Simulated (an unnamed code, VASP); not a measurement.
# MnAs: VASP beside the unnamed code, part 2 of 3

Aim: how closely do two programs agree when they are given the same cell, functional and k mesh?  The cell comes out of the VASP series on this material, whose earlier steps may have relaxed, scaled or displaced it; both programs get it as it stands.

VASP 6.6.1 and the unnamed code.

So far. Step 2 (unnamed code: single point, r2SCAN): The run ends at a pressure of -1.77 GPa, with forces up to 0.43 eV/Å.

### 3. VASP: single point, r2SCAN

Level of this step: r2SCAN, spin-polarised from an antiferromagnetic start; plane waves and PAW (Mn_pv, As) (VASP).

The same cell, functional, mesh and smearing now go to VASP, with its own data sets and cutoff.

Lines of VASP's logs that name or quote its potential files are left out.

File INCAR:

```
SYSTEM = MnAs
PREC = Accurate
ENCUT = 400
EDIFF = 1E-06
NELM = 100
ISMEAR = 0
SIGMA = 0.05
LREAL = .FALSE.
ALGO = Normal
METAGGA = R2SCAN
LASPH = .TRUE.
NBANDS = 48
ISPIN = 2
MAGMOM = 4 -4 4 -4 0 0 0 0
LMAXMIX = 4
LORBIT = 11
LWAVE = .FALSE.
LCHARG = .FALSE.
KPAR = 8
ISIF = 2
```

File POSCAR:

```
MnAs
1.0
    3.7474839740      0.0000000000      0.0000000000
   -1.8737419870      3.2454163217      0.0000000000
    0.0000000000      0.0000000000     11.4324585502
Mn As
4 4
Direct
    0.0000000000      0.0000000000      0.0000000000
    0.0000000000      0.0000000000      0.5000000000
    0.0000000000      0.0000000000      0.2500000000
    0.0000000000      0.0000000000      0.7500000000
    0.6666666700      0.3333333300      0.3750000000
    0.6666666700      0.3333333300      0.8750000000
    0.3333333300      0.6666666700      0.1250000000
    0.3333333300      0.6666666700      0.6250000000
```

File KPOINTS:

```
Automatic mesh
0
Gamma
7 7 2
0 0 0
```

The projector-augmented-wave data sets are Mn_pv and As (PBE family, release 64).

Run with:

```console
$ mpirun -np 8 vasp_std
```

Numbers of over 12 decimals in the logs are rounded to 6 here.

The program printed:

```text
[banner, memory and clock lines left out]
running    8 mpi-ranks, on    1 nodes
 distrk:  each k-point on    1 cores,    8 groups
 distr:  one band on    1 cores,    1 groups

 POSCAR found type information on POSCAR MnAs
 POSCAR found :  2 types and       8 ions
|                                                                             |
|           W    W    AA    RRRRR   N    N  II  N    N   GGGG   !!!           |
|           W    W   A  A   R    R  NN   N  II  NN   N  G    G  !!!           |
|           W    W  A    A  R    R  N N  N  II  N N  N  G       !!!           |
|           W WW W  AAAAAA  RRRRR   N  N N  II  N  N N  G  GGG   !            |
|           WW  WW  A    A  R   R   N   NN  II  N   NN  G    G                |
|           W    W  A    A  R    R  N    N  II  N    N   GGGG   !!!           |
|                                                                             |
|     For optimal performance we recommend to set                             |
|       NCORE = 2 up to number-of-cores-per-socket                            |
|     NCORE specifies how many cores store one orbital (NPAR=cpu/NCORE).      |
|     This setting can greatly improve the performance of VASP for DFT.       |
|     The default, NCORE=1 might be grossly inefficient on modern             |
|     multi-core architectures or massively parallel machines. Do your        |
|     Unfortunately you need to use the default for GW and RPA                |
|     calculations (for HF NCORE is supported but not extensively tested      |
|     yet).                                                                   |
|                                                                             |

|                                                                             |
|               ----> ADVICE to this user running VASP <----                  |
|                                                                             |
|     You enforced a specific xc type in the INCAR file but a different       |
|     [... a line on the potential file left out ...]
|     I HOPE YOU KNOW WHAT YOU ARE DOING!                                     |
|                                                                             |

 LDA part: xc-table for (None), standard interpolation
 POSCAR, INCAR and KPOINTS ok, starting setup
 FFT: planning ... GRIDC
 FFT: planning ... GRID_SOFT
 FFT: planning ... GRID
 WAVECAR not read
 entering main loop
       N       E                     dE             d eps       ncg     rms          rms(c)
DAV:   1     0.658026913911E+03    0.65803E+03   -0.34991E+04  3560   0.140E+03
DAV:   2    -0.751359694229E+02   -0.73316E+03   -0.70490E+03  3200   0.435E+02
DAV:   3    -0.136102801575E+03   -0.60967E+02   -0.58978E+02  3912   0.130E+02
DAV:   4    -0.138296184818E+03   -0.21934E+01   -0.21781E+01  3544   0.229E+01
DAV:   5    -0.138330974794E+03   -0.34790E-01   -0.34776E-01  3576   0.349E+00    0.252E+01
DAV:   6    -0.124664178345E+03    0.13667E+02   -0.93678E+01  3840   0.779E+01    0.302E+01
DAV:   7    -0.120568610878E+03    0.40956E+01   -0.21487E+01  3432   0.393E+01    0.898E+00
DAV:   8    -0.121431262716E+03   -0.86265E+00   -0.27861E+00  3680   0.771E+00    0.600E+00
DAV:   9    -0.121278925668E+03    0.15234E+00   -0.82592E-01  3672   0.701E+00    0.320E+00
DAV:  10    -0.121400410405E+03   -0.12148E+00   -0.19748E-01  3304   0.311E+00    0.200E+00
DAV:  11    -0.121458928518E+03   -0.58518E-01   -0.99100E-02  3712   0.215E+00    0.539E-01
DAV:  12    -0.121462327681E+03   -0.33992E-02   -0.14568E-02  3680   0.582E-01    0.245E-01
DAV:  13    -0.121462432365E+03   -0.10468E-03   -0.14901E-03  3904   0.193E-01    0.101E-01
DAV:  14    -0.121462462680E+03   -0.30316E-04   -0.52532E-04  3208   0.909E-02    0.399E-02
DAV:  15    -0.121462572436E+03   -0.10976E-03   -0.98935E-05  3376   0.613E-02    0.175E-02
DAV:  16    -0.121462548883E+03    0.23552E-04   -0.11355E-05  3104   0.195E-02    0.790E-03
DAV:  17    -0.121462535836E+03    0.13047E-04   -0.41393E-06  2928   0.937E-03    0.287E-03
DAV:  18    -0.121462536789E+03   -0.95304E-06   -0.62456E-07  1640   0.559E-03
   1 F= -.12146254E+03 E0= -.12145993E+03  d E =-.522343E-02  mag=     0.0000
```

Parts of OUTCAR (step 3):

```text
ion  position               nearest neighbor table
   1  0.000  0.000  0.000-   6 2.59   7 2.59   7 2.59   6 2.59   6 2.59   7 2.59   3 2.86   4 2.86

  LATTYP: Found a hexagonal cell.
 ALAT       =     3.7474839740
 C/A-ratio  =     3.0507024525

 Subroutine GETGRP returns: Found 24 space group operations
 (whereof 12 operations were pure point group operations)

The static configuration has the point symmetry D_3d.
 The point group associated with its full space group is D_6h.

 Found     16 irreducible k-points:

   k-points           NKPTS =     16   k-points in BZ     NKDIM =     16   number of bands    NBANDS=     48

   dimension x,y,z NGX =    24 NGY =   24 NGZ =   80
   dimension x,y,z NGXF=    48 NGYF=   48 NGZF=  160

   ENCUT  =  400.0 eV  29.40 Ry    5.42 a.u.   6.11  6.11 18.64*2*pi/ulx,y,z

   NELECT =      72.0000    total number of electrons

 k-points in reciprocal lattice and weights: Automatic mesh
   0.00000000  0.00000000  0.00000000       0.010
   0.14285714 -0.00000000  0.00000000       0.061
   0.28571429 -0.00000000  0.00000000       0.061
   0.42857143 -0.00000000  0.00000000       0.061
   0.14285714  0.14285714  0.00000000       0.061
   0.28571429  0.14285714  0.00000000       0.122
   0.42857143  0.14285714  0.00000000       0.061
   0.28571429  0.28571429  0.00000000       0.061
   0.00000000  0.00000000  0.50000000       0.010
[...]
0.42857143  0.14285714  0.50000000       0.061
   0.28571429  0.28571429  0.50000000       0.061

 average (electrostatic) potential at core
       1 -73.8587       2 -73.8587       3 -73.8587       4 -73.8587       5 -52.3674
       6 -52.3674       7 -52.6965       8 -52.6965

 E-fermi :   6.5617

 spin component 1
 k-point     1 :       0.0000    0.0000    0.0000
  band No.  band energies     occupation
    ...
     29       4.1892      1.00000
     30       4.1892      1.00000
     31       4.9814      1.00000
     32       5.8419      1.00000
     33       5.8419      1.00000
     34       6.9382      0.00000
     35       6.9382      0.00000
     36       7.2364      0.00000
     37       7.3802      0.00000
     38       7.3802      0.00000
    ...

 k-point     2 :       0.1429   -0.0000    0.0000
  band No.  band energies     occupation
    ...
     31       4.5827      1.00000
     32       5.5075      1.00000
     33       5.7745      1.00000
     34       5.8316      1.00000
     35       6.1607      1.00000
     36       6.9787      0.00000
     37       7.2775      0.00000
     38       7.5327      0.00000
     39       7.6626      0.00000
     40       8.0677      0.00000
    ...

 k-point     3 :       0.2857   -0.0000    0.0000
  band No.  band energies     occupation
    ...
     32       4.6875      1.00000
     33       5.2248      1.00000
     34       5.4454      1.00000
     35       5.7437      1.00000
     36       6.1027      1.00000
     37       6.9420      0.00000
     38       7.0731      0.00000
     39       7.4663      0.00000
     40       8.0575      0.00000
     41       8.1458      0.00000
    ...

 k-point     4 :       0.4286   -0.0000    0.0000
  band No.  band energies     occupation
    ...
     32       3.9445      1.00000
     33       4.3631      1.00000
     34       4.4636      1.00000
     35       5.6077      1.00000
     36       6.0058      1.00000
     37       6.9497      0.00000
     38       6.9833      0.00000
     39       7.4294      0.00000
     40       8.1744      0.00000
     41       8.2090      0.00000
    ...

 k-point     5 :       0.1429    0.1429    0.0000
  band No.  band energies     occupation
    ...
     32       4.9369      1.00000
     33       5.1007      1.00000
     34       5.4156      1.00000
     35       5.9732      1.00000
     36       6.3964      1.00000
     37       6.9475      0.00000
     38       7.1257      0.00000
     39       7.7218      0.00000
     40       7.7579      0.00000
     41       8.3482      0.00000
    ...

 k-point     6 :       0.2857    0.1429    0.0000
  band No.  band energies     occupation
    ...
     32       3.9732      1.00000
     33       4.6214      1.00000
     34       4.6590      1.00000
     35       5.5798      1.00000
     36       5.8394      1.00000
     37       6.9235      0.00000
     38       7.0558      0.00000
     39       7.6695      0.00000
     40       7.8153      0.00000
     41       8.3531      0.00000
    ...

  Total       -2.0156754     -2.0156754     -1.4007018      0.0000000     -0.0000000      0.0000000
  in kB      -23.2263704    -23.2263704    -16.1401075      0.0000000     -0.0000000      0.0000000
  external PRESSURE =     -20.8642828 kB  Pullay stress =       0.0000000 kB

  energy-cutoff  :      400.00
  volume of cell :      139.04
      direct lattice vectors                 reciprocal lattice vectors
     3.747483974  0.000000000  0.000000000     0.266845704  0.154063439  0.000000000
    -1.873741987  3.245416322  0.000000000     0.000000000  0.308126878  0.000000000
     0.000000000  0.000000000 11.432458550     0.000000000  0.000000000  0.087470249

 POSITION                                       TOTAL-FORCE (eV/Angst)
 -----------------------------------------------------------------------------------
      0.00000      0.00000      0.00000         0.000000      0.000000     -0.424470
      0.00000      0.00000      5.71623         0.000000      0.000000     -0.424470
      0.00000      0.00000      2.85811         0.000000      0.000000      0.424470
      0.00000      0.00000      8.57434         0.000000      0.000000      0.424470
      1.87374      1.08181      4.28717         0.000000     -0.000000     -0.000000
      1.87374      1.08181     10.00340         0.000000     -0.000000     -0.000000
     -0.00000      2.16361      1.42906        -0.000000      0.000000     -0.000000
     -0.00000      2.16361      7.14529        -0.000000      0.000000     -0.000000
 -----------------------------------------------------------------------------------
    total drift:                               -0.000002      0.000001      0.000000

  FREE ENERGIE OF THE ION-ELECTRON SYSTEM (eV)
  ---------------------------------------------------
  free  energy   TOTEN  =      -121.4625367891 eV

  energy  without entropy=     -121.4573133572  energy(sigma->0) =     -121.45992507

 total charge
# of ion       s       p       d       tot
------------------------------------------
    1        0.291   6.245   4.978  11.514
    2        0.291   6.245   4.978  11.514
    3        0.291   6.245   4.978  11.514
    4        0.291   6.245   4.978  11.514
    5        1.213   1.602   0.043   2.858
    6        1.213   1.602   0.043   2.858
    7        1.239   1.555   0.045   2.839
    8        1.239   1.555   0.045   2.839
--------------------------------------------------
tot          6.066  31.297  20.088  57.450

 magnetization (x)
# of ion       s       p       d       tot
------------------------------------------
    1        0.043   0.040   3.611   3.695
    2       -0.043  -0.040  -3.611  -3.695
    3        0.043   0.040   3.611   3.695
    4       -0.043  -0.040  -3.611  -3.695
    5        0.000   0.000   0.000   0.000
    6        0.000   0.000   0.000   0.000
    7        0.020  -0.206   0.008  -0.178
    8       -0.020   0.206  -0.008   0.178
--------------------------------------------------
tot          0.000   0.000   0.000   0.000

[... 1 further part left out ...]
```

At this level the cell is under a tension of 2.1 GPa, so at these settings it is away from equilibrium.

### 4. Side by side

Known differences besides the PAW data sets themselves: VASP keeps PBE cores, the unnamed code makes them for the functional; the data sets hold 120 valence electrons in the unnamed code (default PAW (the set named soft_2) files) and 72 in VASP; the cutoff is 500 eV in the unnamed code and 400 eV in VASP; site moments are counted in spheres of each program's own size. Total energies have different zeros and are not compared.

The two programs side by side:

```tsv
quantity	unnamed code	VASP	difference
pressure (GPa)	-1.77	-2.09	+0.31
moment on Mn1 (μB)	3.65	3.69	-0.04
moment on Mn2 (μB)	-3.65	-3.69	+0.04
moment on Mn3 (μB)	3.65	3.69	-0.04
moment on Mn4 (μB)	-3.65	-3.69	+0.04
moment on As8 (μB)	0.18	0.18	0.00
moment on As7 (μB)	-0.18	-0.18	0.00
```

Forces (eV/Å; atoms numbered as in POSCAR):

```tsv
atom	unnamed code x, y, z	VASP x, y, z
Mn1	0.000, 0.000, -0.426	0.000, 0.000, -0.424
Mn2	0.000, 0.000, -0.426	0.000, 0.000, -0.424
Mn3	0.000, 0.000, 0.426	0.000, 0.000, 0.424
Mn4	0.000, 0.000, 0.426	0.000, 0.000, 0.424
As5	0.000, 0.000, 0.000	0.000, 0.000, 0.000
As6	0.000, 0.000, 0.000	0.000, 0.000, 0.000
As7	0.000, 0.000, 0.000	0.000, 0.000, 0.000
As8	0.000, 0.000, 0.000	0.000, 0.000, 0.000
```

The forces differ by 0.4 meV/Å r.m.s., which is 0.2 % of the r.m.s. force of 0.17 eV/Å (both taken over all components). The unnamed code's pressure holds a Pulay correction of 0.07 GPa; VASP's holds none.

### 5. The unnamed code: relaxation of cell and atoms, r2SCAN

The relaxed volume is the usual yardstick between codes: its relative difference is about their pressure difference at one cell divided by the bulk modulus.

The cell comes out of the VASP series on this material, whose earlier steps may have relaxed, scaled or displaced it; both programs get it as it stands.

File input.yaml:

```yaml
crystal:
  lattice:
    - [3.747483974, 0.0, 0.0]
    - [-1.873741987, 3.2454163217, 0.0]
    - [0.0, 0.0, 5.7162292751]
  atoms:
    - { symbol: Mn, position: [0.0, 0.0, 0.0], spin: 3.78 }
    - { symbol: Mn, position: [0.0, 0.0, 0.5], spin: 3.78 }
    - { symbol: As, position: [0.66666667, 0.33333333, 0.75], spin: -0.17 }
    - { symbol: As, position: [0.33333333, 0.66666667, 0.25], spin: -0.17 }
hamiltonian:
  xc: r2scan
  pseudopotentials: { kind: paw }
magnetization:
  spin_polarized: true
kpoints:
  mp_grid: { grid: [7, 7, 4] }
scf:
  occupations: { method: gaussian, width: 0.05 }
relax:
  f_tol: 0.01
  max_steps: 60
  cell: { stress_tol: 0.05 }
output:
  forces: true
  stress: true
```

Run with:

```console
$ dft run input.yaml --threads 4 --pin off --max-ram 9216MiB --backend cpu --events-out ev --progress --plain --runs-dir out
```

The program printed:

```text
[...]
Crystal: 4 atoms, lattice volume = 69.522 Å³
Basis set: ecut = 500 eV, 1749 PW (Γ), exchange–correlation on 120×120×180 points (64 copies of the dense FFT grid, shifted against one another)
Bands: 41, of which v1, the nominal top of the filled ones, is band 30 counted from 1 (29 counted from 0)
Symmetry: 24 space group operations
[...]
cell:  # Å, volume = 69.5875 Å³
    - [3.745247, 0.0, 0.0]
    - [-1.872623, 3.243479, 0.0]
    - [0.0, 0.0, 5.728482]
  atoms:
    - { symbol: Mn, position: [0, 0, 0] }
    - { symbol: Mn, position: [0, 0, 0.500000] }
    - { symbol: As, position: [0.666667, 0.333333, 0.750000] }
    - { symbol: As, position: [0.333333, 0.666667, 0.250000] }
[key lines of the parts left out:]
SCF converged after 10 iterations
Magnetization: 7.3481 μB (33.6740 up, 26.3260 down)
Free energy (F): -17538.941495 eV
Fermi energy:    12.998480 eV
P = ⅓ Tr σ = 0.0062 GPa (0.062 kbar)
```

Elapsed: 15 s, on 4 threads of Arm Neoverse V2, shared host; peak memory 0.68 GiB; 57 s of CPU time.

### 6. VASP: relaxation of cell and atoms, r2SCAN

The same cell, functional, mesh and smearing now go to VASP, with its own data sets and cutoff.

Edit INCAR of step 3 so:

```diff
@@ -11,5 +11,5 @@
 LASPH = .TRUE.
-NBANDS = 48
+NBANDS = 31
 ISPIN = 2
-MAGMOM = 4 -4 4 -4 0 0 0 0
+MAGMOM = 3.78 3.78 -0.17 -0.17
 LMAXMIX = 4
@@ -19,2 +19,5 @@
 KPAR = 8
-ISIF = 2
+IBRION = 2
+NSW = 60
+ISIF = 3
+EDIFFG = -0.01
```

File POSCAR:

```
MnAs
1.0
    3.7474839740      0.0000000000      0.0000000000
   -1.8737419870      3.2454163217      0.0000000000
    0.0000000000      0.0000000000      5.7162292751
Mn As
2 2
Direct
    0.0000000000      0.0000000000      0.0000000000
    0.0000000000      0.0000000000      0.5000000000
    0.6666666700      0.3333333300      0.7500000000
    0.3333333300      0.6666666700      0.2500000000
```

File KPOINTS:

```
Automatic mesh
0
Gamma
7 7 4
0 0 0
```

Run with:

```console
$ mpirun -np 8 vasp_std
```

The program printed:

```text
[banner, memory and clock lines left out]
running    8 mpi-ranks, on    1 nodes
[...]
[... a notice as in an earlier step ...]

 [... a notice as in an earlier step ...]

 LDA part: xc-table for (None), standard interpolation
 POSCAR, INCAR and KPOINTS ok, starting setup
[...]
entering main loop
       N       E                     dE             d eps       ncg     rms          rms(c)
DAV:   1     0.272650128616E+03    0.27265E+03   -0.17389E+04  3288   0.105E+03
DAV:   2    -0.517390163762E+02   -0.32439E+03   -0.30847E+03  3116   0.333E+02
DAV:   3    -0.689830505869E+02   -0.17244E+02   -0.16955E+02  3466   0.862E+01
DAV:   4    -0.692374217757E+02   -0.25437E+00   -0.25416E+00  3186   0.105E+01
[...]
DAV:  16    -0.608621362344E+02    0.11494E-04   -0.27034E-06  2681   0.941E-03    0.680E-03
DAV:  17    -0.608621313165E+02    0.49179E-05   -0.81523E-07  1777   0.743E-03    0.180E-03
DAV:  18    -0.608621320980E+02   -0.78153E-06   -0.79914E-08  1544   0.219E-03
[...]
DAV:   9    -0.608623347020E+02    0.13116E-05   -0.61816E-08  1565   0.194E-03    0.110E-03
DAV:  10    -0.608623348179E+02   -0.11591E-06   -0.14513E-08  1530   0.972E-04
   2 F= -.60862335E+02 E0= -.60861330E+02  d E =-.202720E-03  mag=     7.3461
 trial-energy change:   -0.000203  1 .order   -0.000132   -0.000519    0.000255
 step:   0.7682(harm=  0.6701)  dis= 0.00000  next Energy=   -60.862364 (dE=-0.231E-03)
[...]
N       E                     dE             d eps       ncg     rms          rms(c)
DAV:   1    -0.608630167146E+02   -0.68201E-03   -0.74209E-03  3291   0.958E-01    0.251E-01
DAV:   2    -0.608626087693E+02    0.40795E-03   -0.29704E-03  3354   0.689E-01    0.283E-01
DAV:   3    -0.608623708964E+02    0.23787E-03   -0.27489E-04  3306   0.217E-01    0.380E-02
DAV:   4    -0.608623616946E+02    0.92018E-05   -0.37101E-05  3292   0.517E-02    0.234E-02
DAV:   5    -0.608623526171E+02    0.90775E-05   -0.21360E-05  3172   0.318E-02    0.804E-03
DAV:   6    -0.608623554079E+02   -0.27908E-05   -0.70134E-07  1884   0.535E-03    0.459E-03
DAV:   7    -0.608623560323E+02   -0.62444E-06   -0.24099E-07  1544   0.368E-03
   3 F= -.60862356E+02 E0= -.60861356E+02  d E =-.223934E-03  mag=     7.3465
[...]
reached required accuracy - stopping structural energy minimisation
```

From OUTCAR (step 6):

```text
  Total        0.0147497      0.0147497      0.0344344      0.0000000     -0.0000000      0.0000000
  in kB        0.3410431      0.3410431      0.7961918      0.0000000     -0.0000000      0.0000000
  external PRESSURE =       0.4927593 kB  Pullay stress =       0.0000000 kB

 POSITION                                       TOTAL-FORCE (eV/Angst)
 -----------------------------------------------------------------------------------
      0.00000      0.00000      0.00000         0.000000      0.000000     -0.000000
     -0.00000      0.00000      2.85552         0.000000      0.000000     -0.000000
      1.87150      1.08051      4.28328         0.000000     -0.000000      0.000000
     -0.00000      2.16102      1.42776        -0.000000      0.000000     -0.000000
 -----------------------------------------------------------------------------------
    total drift:                                0.000000     -0.000000     -0.000000

  FREE ENERGIE OF THE ION-ELECTRON SYSTEM (eV)
  ---------------------------------------------------
  free  energy   TOTEN  =       -60.8623560323 eV

  energy  without entropy=      -60.8603561624  energy(sigma->0) =      -60.86135610

 reached required accuracy - stopping structural energy minimisation

 magnetization (x)
# of ion       s       p       d       tot
------------------------------------------
    1        0.042   0.035   3.702   3.779
    2        0.042   0.035   3.702   3.779
    3        0.021  -0.197   0.009  -0.168
    4        0.021  -0.197   0.009  -0.168
--------------------------------------------------
tot          0.126  -0.326   7.423   7.223

[... 3 further parts left out ...]
[key lines of the parts left out:]
E-fermi :   6.7513
```

(Continued in part 3 of 3.)

[Lines on the potential files, build, host, timing and source positions are cut from VASP's logs without a mark.]

[Logs are printed without paths, hosts, clocks, repeated set-up lines and the standing remarks that a program may print on its own settings, such as how far it seeks lower states.]

[Hosts, paths, dates, database ids (printed as entryN), source tags and the programs' standing remarks are cut or masked in the printed files.]
